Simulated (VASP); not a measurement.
# Ni (Fm-3m) in VASP: a series of runs

Ni is run at these levels: PBEsol, PBE; tasks: relaxation of cell and atoms, single point.

All numbers are computed with VASP 6.6.1; they aren't measurements. Logs are shortened: lines on timing, memory, paths and dates and some standing lists are left out, and cuts for length are marked.

## 1. The cell of the first run

Symmetry: Fm-3m, No. 225, cubic system. The conventional cell has a = 3.475 Å, b = 3.475 Å, c = 3.475 Å, α = 90.00°, β = 90.00°, γ = 90.00°. Ni (site symmetry m-3m) has 12 Ni at 2.46 Å within 3.2 Å.

## 2. Relaxation of cell and atoms, PBEsol, collinear spin, ferromagnetic start, target pressure 20 GPa, at which the enthalpy is minimised

File INCAR:

```
SYSTEM = Ni
PREC     = Accurate       ! precision mode
ENCUT    = 600            ! plane-wave cutoff, eV
EDIFF    = 1E-6           ! SCF threshold, eV
ISMEAR   = -1             ! smearing method
SIGMA    = 0.05           ! smearing width, eV
LREAL    = .FALSE.        ! projectors in reciprocal space
LASPH    = .TRUE.         ! aspherical terms in the spheres
NELM     = 150            ! most SCF steps
ALGO     = Normal         ! electronic algorithm
ISIF     = 3              ! what is computed and relaxed
LWAVE    = .FALSE.        ! write WAVECAR
LCHARG   = .FALSE.        ! write CHGCAR
ISPIN    = 2              ! spin polarisation
MAGMOM   = 1              ! initial moments
LORBIT   = 11             ! projections on sites
LMAXMIX  = 4              ! l up to which the mixer works
GGA      = PS             ! functional
IBRION   = 2              ! ionic algorithm
NSW      = 80             ! ionic steps
EDIFFG   = -0.02          ! ionic threshold
PSTRESS  = 200.0
```

File KPOINTS:

```
regular mesh
0
G
  13 13 13
  0 0 0
```

File POSCAR:

```
Ni
1.0
    0.0000000000      1.7375729330      1.7375729330
    1.7375729330      0.0000000000      1.7375729330
    1.7375729330      1.7375729330      0.0000000000
Ni
1
Direct
    0.0000000000      0.0000000000      0.0000000000
```

Potentials or basis: VASP PAW PBE potentials, release 64 (Ni).

Command:

```console
> cat potpaw_PBE.64/Ni/POTCAR > POTCAR
> mpirun -np 1 vasp_std > vasp.out
```

OUTCAR:

```text
SYSTEM = Ni
   PREC = Accurate
   ENCUT = 600
   EDIFF = 1E-6
   ISMEAR = -1
   LREAL = .FALSE.
   LASPH = .TRUE.
   NELM = 150
   ISIF = 3
   ISPIN = 2
   LORBIT = 11
   GGA = PS
   IBRION = 2
   NSW = 80
   EDIFFG = -0.02
   PSTRESS = 200.0

 ion  position               nearest neighbor table
   1  0.000  0.000  0.000-

  LATTYP: Found a face centered cubic cell.
 ALAT       =     3.4751458660

  Lattice vectors:

 A1 = (   0.0000000000,   1.7375729330,   1.7375729330)
 A2 = (   1.7375729330,   0.0000000000,   1.7375729330)
 A3 = (   1.7375729330,   1.7375729330,   0.0000000000)

Analysis of symmetry for initial positions (statically):
=====================================================================
 Subroutine PRICEL returns:
 Original cell was already a primitive cell.

 Routine SETGRP: Setting up the symmetry group for a
 face centered cubic supercell.

 Subroutine GETGRP returns: Found 48 space group operations
 (whereof 48 operations were pure point group operations)
 out of a pool of 48 trial point group operations.

The static configuration has the point symmetry O_h .

Analysis of symmetry for dynamics (positions and initial velocities):
=====================================================================
 Subroutine PRICEL returns:
 Original cell was already a primitive cell.

 Routine SETGRP: Setting up the symmetry group for a
 face centered cubic supercell.

 Subroutine GETGRP returns: Found 48 space group operations
 (whereof 48 operations were pure point group operations)
 out of a pool of 48 trial point group operations.

The dynamic configuration has the point symmetry O_h .

Analysis of structural, dynamic, and magnetic symmetry:
=====================================================================
 Subroutine PRICEL returns:
 Original cell was already a primitive cell.

 Routine SETGRP: Setting up the symmetry group for a
 face centered cubic supercell.

 Subroutine GETGRP returns: Found 48 space group operations
 (whereof 48 operations were pure point group operations)
 out of a pool of 48 trial point group operations.

The overall configuration has the point symmetry O_h .

 Subroutine INISYM returns: Found 48 space group operations
 (whereof 48 operations are pure point group operations),
 and found     1 'primitive' translations

----------------------------------------------------------------------------------------

                                     Primitive cell

  volume of cell :      10.4920

  direct lattice vectors                    reciprocal lattice vectors
     0.000000000  1.737572933  1.737572933    -0.287757705  0.287757705  0.287757705
     1.737572933  0.000000000  1.737572933     0.287757705 -0.287757705  0.287757705
     1.737572933  1.737572933  0.000000000     0.287757705  0.287757705 -0.287757705

  length of vectors
     2.457299207  2.457299207  2.457299207     0.498410966  0.498410966  0.498410966

  position of ions in fractional coordinates (direct lattice)
     0.000000000  0.000000000  0.000000000

  ion indices of the primitive-cell ions
   primitive index   ion index
                 1           1

----------------------------------------------------------------------------------------

 KPOINTS: regular mesh

Automatic generation of k-mesh.
 Grid dimensions read from file:
 generate k-points for:   13   13   13

 Generating k-lattice:

  Cartesian coordinates                     Fractional coordinates (reciprocal lattice)
    -0.022135208  0.022135208  0.022135208     0.076923077  0.000000000  0.000000000
     0.022135208 -0.022135208  0.022135208     0.000000000  0.076923077  0.000000000
     0.022135208  0.022135208 -0.022135208     0.000000000  0.000000000  0.076923077

  Length of vectors
     0.038339305  0.038339305  0.038339305

  Shift w.r.t. Gamma in fractional coordinates (k-lattice)
     0.000000000  0.000000000  0.000000000

 Subroutine IBZKPT returns following result:
 ===========================================

 Found     84 irreducible k-points:

 Following reciprocal coordinates:
            Coordinates               Weight
  0.000000  0.000000  0.000000      1.000000
  0.076923  0.000000  0.000000      8.000000
  0.153846  0.000000  0.000000      8.000000
  0.230769  0.000000  0.000000      8.000000
  0.307692  0.000000  0.000000      8.000000
  0.384615  0.000000  0.000000      8.000000
[... 16 lines left out ...]
  0.384615  0.153846  0.000000     24.000000
  0.461538  0.153846  0.000000     24.000000
 [... further k-points ...]
   k-points           NKPTS =     84   k-points in BZ     NKDIM =     84   number of bands    NBANDS=     10
   number of dos      NEDOS =    301   number of ions     NIONS =      1
   total plane-waves  NPLWV =   8000
   dimension x,y,z NGX =    20 NGY =   20 NGZ =   20
   dimension x,y,z NGXF=    40 NGYF=   40 NGZF=   40
   ions per type =               1
   NGX,Y,Z   is equivalent  to a cutoff of  13.53, 13.53, 13.53 a.u.
   NGXF,Y,Z  is equivalent  to a cutoff of  27.06, 27.06, 27.06 a.u.
 SYSTEM =  Ni
   PREC   = accura    normal or accurate (medium, high low for compatibility)
   ISTART =      0    job   : 0-new  1-cont  2-samecut
   ICHARG =      2    charge: 1-file 2-atom 10-const
   ISPIN  =      2    spin polarized calculation?
   LNONCOLLINEAR =      F non collinear calculations
   LSORBIT =      F    spin-orbit coupling
   LASPH  =      T    aspherical Exc in radial PAW
   ENCUT  =  600.0 eV  44.10 Ry    6.64 a.u.   4.91  4.91  4.91*2*pi/ulx,y,z
   NELM   =    150;   NELMIN=  2; NELMDL= -5     # of ELM steps
   EDIFF  = 0.1E-05   stopping-criterion for ELM
   LREAL  =      F    real-space projection
   EDIFFG = -.2E-01   stopping-criterion for IOM
   NSW    =     80    number of steps for IOM
   IBRION =      2    ionic relax: 0-MD 1-quasi-New 2-CG
   NFREE  =      1    steps in history (QN), initial steepest desc. (CG)
   ISIF   =      3    stress and relaxation
   ISYM   =      2    0-nonsym 1-usesym 2-fastsym
   POTIM  = 0.5000    time-step for ionic-motion
   TEBEG  =    0.0;   TEEND  =   0.0 temperature during run
   PSTRESS=  200.0 pullay stress
   NELECT =      10.0000    total number of electrons
   NUPDOWN=      -1.0000    fix difference up-down
   EMIN   =  10.00;   EMAX   =-10.00  energy-range for DOS
   EFERMI =   0.00;   METHOD = LEGACY
   ISMEAR =    -1;   SIGMA  =   0.05  broadening in eV -4-tet -1-fermi 0-gaus
   EFERMI_NEDOS =   21; number of points for ismear=-14 and -15
   IALGO  =     38    algorithm
   IMIX   =      4    mixing-type and parameters
     AMIX     =   0.40;   BMIX     =  1.00
     AMIX_MAG =   1.60;   BMIX_MAG =  1.00
  volume/ion in A,a.u.               =      10.49        70.80
  Fermi-wavevector in a.u.,A,eV,Ry     =   1.611097  3.044533 35.315755  2.595635
  Thomas-Fermi vector in A             =   2.706542
   LORBIT       =     11    0 simple, 1 ext, 2 COOP (PROOUT), +10 PAW based schemes
   GGA     = PS    functional components
   LHFCALC =     F    Hartree Fock is set to
   AEXX    =    0.0000 exact exchange contribution
   IVDW    =     0    specifies the selected vdW correction
   LEPSILON=     F    determine dielectric tensor
   LRPA    =     F    only Hartree local field effects (RPA)
 conjugate gradient relaxation of ions
 spin polarized calculation
  energy-cutoff  :      600.00
  volume of cell :       10.49
 maximum number of plane-waves:       365
   NGX =  9   NGY =  9   NGZ =  9

--------------------------------------- Ionic step        1  -------------------------------------------

 number of electron      10.0000000 magnetization       1.0000000

 number of electron       9.9999999 magnetization       0.6243536

 Free energy of the ion-electron system (eV)
  ---------------------------------------------------
  ext. energy  EPLUGINS =         0.00000000
  ---------------------------------------------------
  free energy    TOTEN  =        -6.14394883 eV

  energy without entropy =       -6.13090150  energy(sigma->0) =       -6.13742516

 E-fermi :   9.7106     XC(G=0): -13.6521

 val. band max:        9.7083666281   @ k =   0.3846   0.3846   0.0000
 cond. band min:       9.7120917835   @ k =   0.3846   0.0769   0.0000
 fundamental gap:      0.0037251554
 Fermi energy:         9.7106324060

 spin component 1

 k-point     1 :       0.0000    0.0000    0.0000
  band No.  band energies     occupation
      1       0.3915      1.00000
      2       7.1906      1.00000
      3       7.1906      1.00000
      4       7.1906      1.00000
      5       8.4222      1.00000
      6       8.4222      1.00000
      7      33.7107      0.00000
      8      37.8372      0.00000
      9      37.8372      0.00000
     10      37.8372      0.00000

 k-point     2 :       0.0769    0.0000    0.0000
  band No.  band energies     occupation
      1       0.6288      1.00000
      2       7.1278      1.00000
      3       7.2441      1.00000
      4       7.2441      1.00000
      5       8.3998      1.00000
      6       8.3998      1.00000
      7      32.8785      0.00000
      8      35.5721      0.00000
      9      37.3393      0.00000
     10      37.3393      0.00000
[... 704 lines left out ...]
  FREE ENERGIE OF THE ION-ELECTRON SYSTEM (eV)
  ---------------------------------------------------
  free  energy   TOTEN  =        -6.1061474403 eV

  energy  without entropy=       -6.0945609200  energy(sigma->0) =       -6.10035418

  enthalpy is  TOTEN    =        -4.8985447561 eV   P V=        1.2076026843

--------------------------------------- Ionic step        4  -------------------------------------------

 number of electron      10.0000004 magnetization       0.6192064

 Free energy of the ion-electron system (eV)
  ---------------------------------------------------
  ext. energy  EPLUGINS =         0.00000000
  ---------------------------------------------------
  free energy    TOTEN  =        -6.10311684 eV

  energy without entropy =       -6.09157468  energy(sigma->0) =       -6.09734576

 E-fermi :  10.9939     XC(G=0): -14.1643

 val. band max:       10.9579927970   @ k =   0.4615   0.3077   0.0769
 cond. band min:      10.9946400973   @ k =   0.3846   0.0769   0.0000
 fundamental gap:      0.0366473003
 Fermi energy:        10.9939211758

 spin component 1

 k-point     1 :       0.0000    0.0000    0.0000
  band No.  band energies     occupation
      1       1.0596      1.00000
      2       8.2384      1.00000
      3       8.2384      1.00000
      4       8.2384      1.00000
      5       9.6236      1.00000
      6       9.6236      1.00000
      7      35.6950      0.00000
      8      40.4935      0.00000
      9      40.4935      0.00000
     10      40.4935      0.00000

 k-point     2 :       0.0769    0.0000    0.0000
  band No.  band energies     occupation
      1       1.3124      1.00000
      2       8.1657      1.00000
      3       8.2989      1.00000
      4       8.2989      1.00000
      5       9.5974      1.00000
      6       9.5974      1.00000
      7      35.0141      0.00000
      8      38.0439      0.00000
      9      40.0489      0.00000
     10      40.0489      0.00000
[... 624 lines left out ...]
 POSITION                                       TOTAL-FORCE (eV/Angst)
 -----------------------------------------------------------------------------------
      1.68973      1.68973      3.37945        -0.000000      0.000000     -0.000000
 -----------------------------------------------------------------------------------
    total drift:                               -0.000000     -0.000000      0.000000

  FREE ENERGIE OF THE ION-ELECTRON SYSTEM (eV)
  ---------------------------------------------------
  free  energy   TOTEN  =        -6.1031168394 eV

  energy  without entropy=       -6.0915746825  energy(sigma->0) =       -6.09734576

  enthalpy is  TOTEN    =        -4.8986422554 eV   P V=        1.2044745840

 reached required accuracy - stopping structural energy minimisation

 total charge

# of ion       s       p       d       tot
------------------------------------------
    1        0.557   0.621   8.379   9.557

 magnetization (x)

# of ion       s       p       d       tot
------------------------------------------
    1       -0.005  -0.022   0.645   0.618
```

It took 47 s on 1 thread of Intel Xeon Platinum 8375C at 2.90GHz (Ice Lake), shared host; peak memory 0.15 GiB.

Results:

```
Free energy                                                : -6.1031 eV
Relaxed volume                                             : 9.65 Å³/atom
Relaxed cell                                               : a = 2.390 Å, b = 2.390 Å, c = 2.390 Å, α = 60.00°, β = 60.00°, γ = 60.00°
Space group after relaxing (to 0.1 Å)                      : Fm-3m (No. 225)
Energy change on relaxing (the run minimises the enthalpy) : +40.8 meV/atom
Ionic steps                                                : 4
Pressure after relaxing                                    : 19.8 GPa
Net moment                                                 : 0.62 μB per cell
Site moments                                               : Ni +0.62 μB
Valence electrons inside the program's atomic spheres      : Ni 9.56
```

Step by step:
```tsv
step	energy change (eV)	largest force (eV/Å)	pressure (GPa)	volume (Å³)
1	0.0000	0.0000	-2.53	10.49
2	0.4006	0.0000	80.40	8.41
3	0.0378	0.0000	18.99	9.67
4	0.0408	0.0000	19.81	9.65
```

Final structure:
```xyz
1
Lattice="0.0000 1.6897 1.6897 1.6897 0.0000 1.6897 1.6897 1.6897 0.0000" Properties=species:S:1:pos:R:3 pbc="T T T"
Ni    1.6897    1.6897    3.3795
```

Levels at points of the mesh, in eV from the Fermi level:
Spin up:
| k point | band 2 | band 3 | band 4 | band 5 | band 6 | band 7 | band 8 | band 9 |
| --- | --- | --- | --- | --- | --- | --- | --- | --- |
| (0.00, 0.00, 0.00) | -2.76 | -2.76 | -2.76 | -1.37 | -1.37 | 24.70 | 29.50 | 29.50 |
Spin down:
```tsv
k point	band 3	band 4	band 5	band 6	band 7	band 8
(0.00, 0.00, 0.00)	-2.05	-2.05	-0.77	-0.77	24.62	29.50
```

Caveat: the cell is relaxed towards a set pressure, so the run minimises the enthalpy, not the energy; the PAW data sets were made with another functional, which shifts forces and pressure a little.

## 3. Relaxation of cell and atoms, PBEsol, collinear spin, ferromagnetic start, target pressure 30 GPa, at which the enthalpy is minimised

File INCAR:

```
SYSTEM = Ni
PREC = Accurate ; ENCUT = 600
EDIFF = 1E-6 ; ISMEAR = -1
SIGMA = 0.05 ; LREAL = .False.
LASPH = .True. ; NELM = 150
ALGO = Normal ; ISIF = 3
LWAVE = .False. ; LCHARG = .False.
ISPIN = 2 ; MAGMOM = 1
LORBIT = 11 ; LMAXMIX = 4
GGA = PS ; IBRION = 2
NSW = 80 ; EDIFFG = -0.02
PSTRESS = 300.0
```

File KPOINTS:

```
regular mesh
0
Gamma
  13 13 13
  0 0 0
```

POSCAR is that of step 2.

Potentials or basis: VASP PAW PBE potentials, release 64 (Ni).

Command:

```console
> cat potpaw_PBE.64/Ni/POTCAR > POTCAR
> mpirun -np 1 vasp_std > vasp.out
```

Wall time 58 s (1 thread of Intel Xeon Platinum 8375C at 2.90GHz (Ice Lake), shared host); peak memory 0.15 GiB.

Results (log left out):

* Free energy: -6.0589 eV
* Relaxed volume: 9.36 Å³/atom
* Relaxed cell: a = 2.366 Å, b = 2.366 Å, c = 2.366 Å, α = 60.00°, β = 60.00°, γ = 60.00°
* Space group after relaxing (to 0.1 Å): Fm-3m (No. 225)
* Energy change on relaxing (the run minimises the enthalpy): +85.0 meV/atom
* Ionic steps: 5
* Pressure after relaxing: 30.1 GPa
* Net moment: 0.62 μB per cell
* Site moments: Ni +0.61 μB
* Valence electrons inside the program's atomic spheres: Ni 9.63

Step by step:
```tsv
step	energy change (eV)	largest force (eV/Å)	pressure (GPa)	volume (Å³)
1	0.0000	0.0000	-2.53	10.49
2	0.9906	0.0000	154.10	7.58
3	0.0719	0.0000	27.33	9.44
4	0.0811	0.0000	29.32	9.38
5	0.0850	0.0000	30.13	9.36
```

Final structure:
```
Ni
1.0
     0.00000    1.67289    1.67289
     1.67289    0.00000    1.67289
     1.67289    1.67289    0.00000
Ni
1
Direct
  0.00000 0.00000 0.00000
```

Levels at points of the mesh, in eV from the Fermi level:
Spin up:
| k point | band 2 | band 3 | band 4 | band 5 | band 6 | band 7 | band 8 | band 9 |
| --- | --- | --- | --- | --- | --- | --- | --- | --- |
| (0.00, 0.00, 0.00) | -2.85 | -2.85 | -2.85 | -1.40 | -1.40 | 24.95 | 29.99 | 29.99 |
Spin down:
```csv
k point,band 3,band 4,band 5,band 6,band 7,band 8
"(0.00, 0.00, 0.00)",-2.14,-2.14,-0.80,-0.80,24.87,30.00
```

Caveat: the cell is relaxed towards a set pressure, so the run minimises the enthalpy, not the energy; the PAW data sets were made with another functional, which shifts forces and pressure a little.

(Part 1 of 2 ends here.)
